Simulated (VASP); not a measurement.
# CaMgAsO4F (Cc) in VASP: electric field gradients with PBE

Aim: the electric field gradients of CaMgAsO4F with PBE.

Program: VASP 6.6.1. These are calculated values, not measurements. Logs are shortened: lines on timing, memory, paths and dates and some standing lists are left out, and cuts for length are marked.

### 1 The cell of the first run

Symmetry: Cc, No. 9, monoclinic system. Conventional cell: a = 6.799 Å, b = 9.055 Å, c = 7.207 Å, α = 90.00°, β = 113.51°, γ = 90.00°. Within 3.0 Å of Ca (site symmetry 1) lie 1 F at 2.27 Å and 6 O at 2.44 to 2.73 Å. Mg (site symmetry 1) has 2 F at 1.95 Å and 4 O at 2.10 to 2.15 Å within 2.6 Å. Within 2.3 Å of As (site symmetry 1) lie 4 O at 1.72 to 1.73 Å. O (site symmetry 1) has 1 As at 1.72 Å and 1 Mg at 2.10 Å within 2.3 Å. Within 2.3 Å of O (site symmetry 1) lie 1 As at 1.73 Å and 1 Mg at 2.13 Å. O (site symmetry 1) has 1 As at 1.73 Å and 1 Mg at 2.15 Å within 2.3 Å. Within 2.3 Å of O (site symmetry 1) lie 1 As at 1.72 Å and 1 Mg at 2.10 Å. F (site symmetry 1) has 2 Mg at 1.95 Å and 1 Ca at 2.27 Å within 2.6 Å.

### 2 Electric field gradients, PBE

The input, INCAR:

```
SYSTEM = CaMgAsO4F
PREC = Accurate
ENCUT = 520
EDIFF = 1E-8
ISMEAR = -1
SIGMA = 0.02
LREAL = Auto
LASPH = .True.
NELM = 100
ALGO = Fast
ISIF = 2
LWAVE = .False.
LCHARG = .False.
GGA = PE
LEFG = .True.
ISYM = 0
NBANDS = 62
```

The input, KPOINTS:

```
Automatic mesh
0
Gamma
  5 5 4
  0.5 0.5 0.5
```

The input, POSCAR:

```
CaMgAsO4F
1.0
    3.3997450000     -4.5273410000      0.0000000000
    3.3997450000      4.5273410000      0.0000000000
   -2.8751390000      0.0000000000      6.6083830000
Ca Mg As O F
2 2 2 8 2
Direct
    0.1646080000      0.8297570000      0.2424320000
    0.8297570000      0.1646080000      0.7424320000
    0.4970210000      0.4953490000      0.0004720000
    0.4953490000      0.4970210000      0.5004720000
    0.1761640000      0.8181130000      0.7493790000
    0.8181130000      0.1761640000      0.2493790000
    0.7562140000      0.8779470000      0.0781150000
    0.3970800000      0.8254500000      0.6202700000
    0.1691580000      0.5972020000      0.8791880000
    0.2353520000      0.1140700000      0.9228010000
    0.8254500000      0.3970800000      0.1202700000
    0.5972020000      0.1691580000      0.3791880000
    0.8779470000      0.7562140000      0.5781150000
    0.1140700000      0.2353520000      0.4228010000
    0.5770800000      0.4124340000      0.7495440000
    0.4124340000      0.5770800000      0.2495440000
```

Potentials or basis: VASP PAW PBE potentials, release 64 (Ca_sv, Mg, As, O, F).

On the command line:

```
> cat potpaw_PBE.64/Ca_sv/POTCAR potpaw_PBE.64/Mg/POTCAR potpaw_PBE.64/As/POTCAR potpaw_PBE.64/O/POTCAR potpaw_PBE.64/F/POTCAR > POTCAR
> mpirun -np 1 vasp_std > vasp.out
```

OUTCAR:

```text
SYSTEM = CaMgAsO4F
   PREC = Accurate
   ENCUT = 520
   EDIFF = 1E-8
   ISMEAR = -1
   LREAL = Auto
   LASPH = .True.
   NELM = 100
   ISIF = 2
   GGA = PE
   ISYM = 0

 ion  position               nearest neighbor table
   1  0.165  0.830  0.242-  16 2.27  12 2.44  11 2.45   7 2.45  14 2.48
   2  0.830  0.165  0.742-  15 2.27   9 2.44   8 2.45  13 2.45  10 2.48
   3  0.497  0.495  0.000-  15 1.95  16 1.95  10 2.10   7 2.10  11 2.13   9 2.15   4 3.60   4 3.60

   4  0.495  0.497  0.500-  16 1.95  15 1.95  14 2.10  13 2.10   8 2.13  12 2.15   3 3.60   3 3.60

   5  0.176  0.818  0.749-  13 1.72  10 1.72   8 1.73   9 1.73
   6  0.818  0.176  0.249-   7 1.72  14 1.72  11 1.73  12 1.73
   7  0.756  0.878  0.078-   6 1.72   3 2.10   1 2.45
   8  0.397  0.825  0.620-   5 1.73   4 2.13   2 2.45
   9  0.169  0.597  0.879-   5 1.73   3 2.15   2 2.44
  10  0.235  0.114  0.923-   5 1.72   3 2.10   2 2.48
  11  0.825  0.397  0.120-   6 1.73   3 2.13   1 2.45
  12  0.597  0.169  0.379-   6 1.73   4 2.15   1 2.44
  13  0.878  0.756  0.578-   5 1.72   4 2.10   2 2.45
  14  0.114  0.235  0.423-   6 1.72   4 2.10   1 2.48
  15  0.577  0.412  0.750-   3 1.95   4 1.95   2 2.27
  16  0.412  0.577  0.250-   4 1.95   3 1.95   1 2.27

IMPORTANT INFORMATION: All symmetrisations will be switched off!
NOSYMM: (Re-)initialisation of all symmetry stuff for point group C_1.

----------------------------------------------------------------------------------------

                                     Primitive cell

  volume of cell :     203.4299

  direct lattice vectors                    reciprocal lattice vectors
     3.399745000 -4.527341000  0.000000000     0.147069854 -0.110440102  0.063986345
     3.399745000  4.527341000  0.000000000     0.147069854  0.110440102  0.063986345
    -2.875139000  0.000000000  6.608383000     0.000000000  0.000000000  0.151322948

  length of vectors
     5.661720816  5.661720816  7.206743380     0.194732663  0.194732663  0.151322948

  position of ions in fractional coordinates (direct lattice)
     0.164608000  0.829757000  0.242432000
     0.829757000  0.164608000  0.742432000
     0.497021000  0.495349000  0.000472000
     0.495349000  0.497021000  0.500472000
     0.176164000  0.818113000  0.749379000
     0.818113000  0.176164000  0.249379000
[... 8 lines left out ...]
     0.577080000  0.412434000  0.749544000
     0.412434000  0.577080000  0.249544000

  ion indices of the primitive-cell ions
   primitive index   ion index
                 1           1
                 2           2
                 3           3
                 4           4
                 5           5
                 6           6
[... 8 lines left out ...]
                15          15
                16          16

----------------------------------------------------------------------------------------

 KPOINTS: Automatic mesh

Automatic generation of k-mesh.
 Grid dimensions read from file:
 generate k-points for:    5    5    4

 Generating k-lattice:

  Cartesian coordinates                     Fractional coordinates (reciprocal lattice)
     0.029413971 -0.022088020  0.012797269     0.200000000  0.000000000  0.000000000
     0.029413971  0.022088020  0.012797269     0.000000000  0.200000000  0.000000000
     0.000000000  0.000000000  0.037830737     0.000000000  0.000000000  0.250000000

  Length of vectors
     0.038946533  0.038946533  0.037830737

  Shift w.r.t. Gamma in fractional coordinates (k-lattice)
     0.500000000  0.500000000  0.500000000

 Subroutine IBZKPT returns following result:
 ===========================================

 Found     50 irreducible k-points:

 Following reciprocal coordinates:
            Coordinates               Weight
[... 43 lines left out ...]
   EDIFF  = 0.1E-07   stopping-criterion for ELM
   LREAL  =      T    real-space projection
   EDIFFG = 0.1E-06   stopping-criterion for IOM
   NSW    =      0    number of steps for IOM
   IBRION =     -1    ionic relax: 0-MD 1-quasi-New 2-CG
   NFREE  =      0    steps in history (QN), initial steepest desc. (CG)
   ISIF   =      2    stress and relaxation
   ISYM   =      0    0-nonsym 1-usesym 2-fastsym
   POTIM  = 0.5000    time-step for ionic-motion
   TEBEG  =    0.0;   TEEND  =   0.0 temperature during run
   PSTRESS=    0.0 pullay stress
   NELECT =      96.0000    total number of electrons
   NUPDOWN=      -1.0000    fix difference up-down
   EMIN   =  10.00;   EMAX   =-10.00  energy-range for DOS
   EFERMI =   0.00;   METHOD = LEGACY
   ISMEAR =    -1;   SIGMA  =   0.02  broadening in eV -4-tet -1-fermi 0-gaus
   EFERMI_NEDOS =   21; number of points for ismear=-14 and -15
   IALGO  =     68    algorithm
   IMIX   =      4    mixing-type and parameters
     AMIX     =   0.40;   BMIX     =  1.00
     AMIX_MAG =   1.60;   BMIX_MAG =  1.00
  volume/ion in A,a.u.               =      12.71        85.80
  Fermi-wavevector in a.u.,A,eV,Ry     =   1.274560  2.408569 22.102712  1.624503
  Thomas-Fermi vector in A             =   2.407321
   LORBIT       =      0    0 simple, 1 ext, 2 COOP (PROOUT), +10 PAW based schemes
   GGA     = PE    functional components
   LHFCALC =     F    Hartree Fock is set to
   AEXX    =    0.0000 exact exchange contribution
   IVDW    =     0    specifies the selected vdW correction
   LEPSILON=     F    determine dielectric tensor
   LRPA    =     F    only Hartree local field effects (RPA)
 non-spin polarized calculation
 RMM-DIIS sequential band-by-band and
  energy-cutoff  :      520.00
  volume of cell :      203.43
 maximum number of plane-waves:      5499
   NGX = 21   NGY = 21   NGZ = 27

 number of electron      96.0000016 magnetization

 Free energy of the ion-electron system (eV)
  ---------------------------------------------------
  ext. energy  EPLUGINS =         0.00000000
  ---------------------------------------------------
  free energy    TOTEN  =       -99.34903530 eV

  energy without entropy =      -99.34903530  energy(sigma->0) =      -99.34903530

 E-fermi :   1.6705     XC(G=0):  -9.8902

 val. band max:        1.1013991445   @ k =  -0.1000   0.1000   0.1250
 cond. band min:       5.2913971672   @ k =  -0.1000   0.1000   0.1250
 fundamental gap:      4.1899980227
 Fermi energy:         1.6704850519

 k-point     1 :       0.1000    0.1000    0.1250
  band No.  band energies     occupation
      1     -36.6007      2.00000
      2     -36.5985      2.00000
      3     -20.3144      2.00000
      4     -20.2522      2.00000
      5     -17.8750      2.00000
      6     -17.8669      2.00000
[... 1501 lines left out ...]
     59       9.4918      0.00000
     60       9.5501      0.00000

 [... further k-points ...]

 [bands above 60 left out]

------------------------ aborting loop because EDIFF is reached ----------------------------------------

  FORCE on cell =-STRESS in cart. coord.  units (eV):
  Direction    XX          YY          ZZ          XY          YZ          ZX
  --------------------------------------------------------------------------------------
  -------------------------------------------------------------------------------------
  Total       -0.1879578     -0.2157098     -0.3078070     -0.0000244      0.0000068      0.0644299
  in kB       -1.4803221     -1.6988917     -2.4242326     -0.0001922      0.0000539      0.5074386
  external PRESSURE =      -1.8678155 kB  Pullay stress =       0.0000000 kB

 VOLUME and BASIS-vectors are now :
 -----------------------------------------------------------------------------
  energy-cutoff  :      520.00
  volume of cell :      203.43
      direct lattice vectors                 reciprocal lattice vectors
     3.399745000 -4.527341000  0.000000000     0.147069854 -0.110440102  0.063986345
     3.399745000  4.527341000  0.000000000     0.147069854  0.110440102  0.063986345
    -2.875139000  0.000000000  6.608383000     0.000000000  0.000000000  0.151322948

 POSITION                                       TOTAL-FORCE (eV/Angst)
 -----------------------------------------------------------------------------------
      2.68356      3.01136      1.60208        -0.022692     -0.015572      0.039244
      1.24599     -3.01136      4.90628        -0.022693      0.015572      0.039239
      3.37245     -0.00757      0.00312         0.005515      0.005916     -0.008029
      1.93488      0.00757      3.30731         0.005517     -0.005914     -0.008031
      1.22572      2.90632      4.95218        -0.004225     -0.001770     -0.009193
      2.66329     -2.90632      1.64799        -0.004226      0.001774     -0.009210
[... 8 lines left out ...]
      1.20905     -0.74541      4.95327         0.018247      0.048905      0.001283
      2.64662      0.74541      1.64908         0.018247     -0.048907      0.001288
 -----------------------------------------------------------------------------------
    total drift:                               -0.012912     -0.000005     -0.007648

  FREE ENERGIE OF THE ION-ELECTRON SYSTEM (eV)
  ---------------------------------------------------
  free  energy   TOTEN  =       -99.3490352970 eV

  energy  without entropy=      -99.3490352970  energy(sigma->0) =      -99.34903530

 Electric field gradients (V/A^2)
---------------------------------------------------------------------
 ion       V_xx      V_yy      V_zz      V_xy      V_xz      V_yz
---------------------------------------------------------------------
   1       5.694   -31.323    25.629     1.094   -29.562    -0.002
   2       5.694   -31.323    25.629    -1.094   -29.562     0.002
   3       1.275     2.535    -3.810     1.254     3.389    -6.536
   4       1.275     2.535    -3.810    -1.254     3.389     6.536
   5      11.641   -12.926     1.285     2.781     0.653    -1.552
   6      11.641   -12.926     1.284    -2.781     0.653     1.552
[... 8 lines left out ...]
  15     -26.550     7.101    19.449    -0.316   -28.054     0.438
  16     -26.550     7.101    19.449     0.316   -28.054    -0.438
---------------------------------------------------------------------

 Electric field gradients after diagonalization (V/A^2)
 (convention: |V_zz| > |V_xx| > |V_yy|)
----------------------------------------------------------------------
 ion       V_xx      V_yy      V_zz     asymmetry (V_yy - V_xx)/ V_zz
----------------------------------------------------------------------
   1     -31.378   -15.486    46.864       0.339
   2     -31.378   -15.486    46.864       0.339
   3       6.745     2.367    -9.112       0.481
   4       6.745     2.367    -9.112       0.481
   5      11.973     1.441   -13.414       0.785
   6      11.973     1.441   -13.414       0.785
[... 8 lines left out ...]
  15      32.737     7.090   -39.827       0.644
  16      32.737     7.090   -39.827       0.644
----------------------------------------------------------------------

           NMR quadrupolar parameters

 Cq : quadrupolar parameter    Cq=e*Q*V_zz/h
 eta: asymmetry parameters     (V_yy - V_xx)/ V_zz
 Q  : nuclear electric quadrupole moment in mb (millibarn)
----------------------------------------------------------------------
 ion       Cq(MHz)       eta       Q (mb)
----------------------------------------------------------------------
   1       0.113       0.339       1.000
   2       0.113       0.339       1.000
   3      -0.022       0.481       1.000
   4      -0.022       0.481       1.000
   5      -0.032       0.785       1.000
   6      -0.032       0.785       1.000
[... 8 lines left out ...]
  15      -0.096       0.644       1.000
  16      -0.096       0.644       1.000
----------------------------------------------------------------------
```

Run time: 18 min. Hardware: 1 thread of Intel Xeon 6975P-C (Granite Rapids), shared host; peak memory 0.55 GiB.

What came out:

```yaml
Free_energy: -99.3490 eV
Pressure: -0.2 GPa
Largest_force: 0.052 eV/Å
Band_gap_on_the_k_mesh: 4.19 eV
Largest_electric_field_gradient_by_atom: Ca +46.9; Mg -9.1; As -13.4; O +129.6, +132.3, +130.5, +128.5 (each value once); F -39.8 V/Å²
```

Forces on the atoms (eV/Å):
```
Ca  -0.023 -0.016  0.039
Ca  -0.023  0.016  0.039
Mg   0.006  0.006 -0.008
Mg   0.006 -0.006 -0.008
As  -0.004 -0.002 -0.009
As  -0.004  0.002 -0.009
O   -0.030 -0.014 -0.011
O   -0.015 -0.008 -0.022
O    0.010 -0.009  0.015
O    0.038  0.018 -0.005
O   -0.015  0.008 -0.022
O    0.010  0.009  0.015
O   -0.030  0.014 -0.011
O    0.038 -0.018 -0.005
F    0.018  0.049  0.001
F    0.018 -0.049  0.001
```

Stress tensor (GPa, compression positive):
```
-0.15  0.00  0.05
 0.00 -0.17  0.00
 0.05  0.00 -0.24
```

Levels at points of the mesh, in eV from the valence-band top:
```tsv
k point	band 46	band 47	band 48	band 49	band 50	band 51
(0.10, 0.10, 0.12)	-0.16	-0.12	-0.04	4.40	5.39	6.69
```

Electric field gradients, principal values (V/Å²):
| atom | least | middle | greatest (by size) |
| --- | --- | --- | --- |
| 1 Ca | -15.486 | -31.378 | 46.864 |
| 2 Ca | -15.486 | -31.378 | 46.864 |
| 3 Mg | 2.367 | 6.745 | -9.112 |
| 4 Mg | 2.367 | 6.745 | -9.112 |
| 5 As | 1.441 | 11.973 | -13.414 |
| 6 As | 1.441 | 11.973 | -13.414 |
| 7 O | -61.152 | -68.419 | 129.571 |
| 8 O | -63.039 | -69.298 | 132.337 |
| 9 O | -61.829 | -68.627 | 130.456 |
| 10 O | -63.166 | -65.373 | 128.539 |
| 11 O | -63.039 | -69.298 | 132.337 |
| 12 O | -61.829 | -68.627 | 130.456 |
| 13 O | -61.152 | -68.419 | 129.571 |
| 14 O | -63.166 | -65.373 | 128.539 |
| 15 F | 7.090 | 32.737 | -39.827 |
| 16 F | 7.090 | 32.737 | -39.827 |

Caveat: without QUAD_EFG the Cq values of the log hold for a quadrupole moment of 1 mb, not for the nuclei; a shifted mesh leaves out Γ, where band edges can lie. A k mesh can miss the band edges.
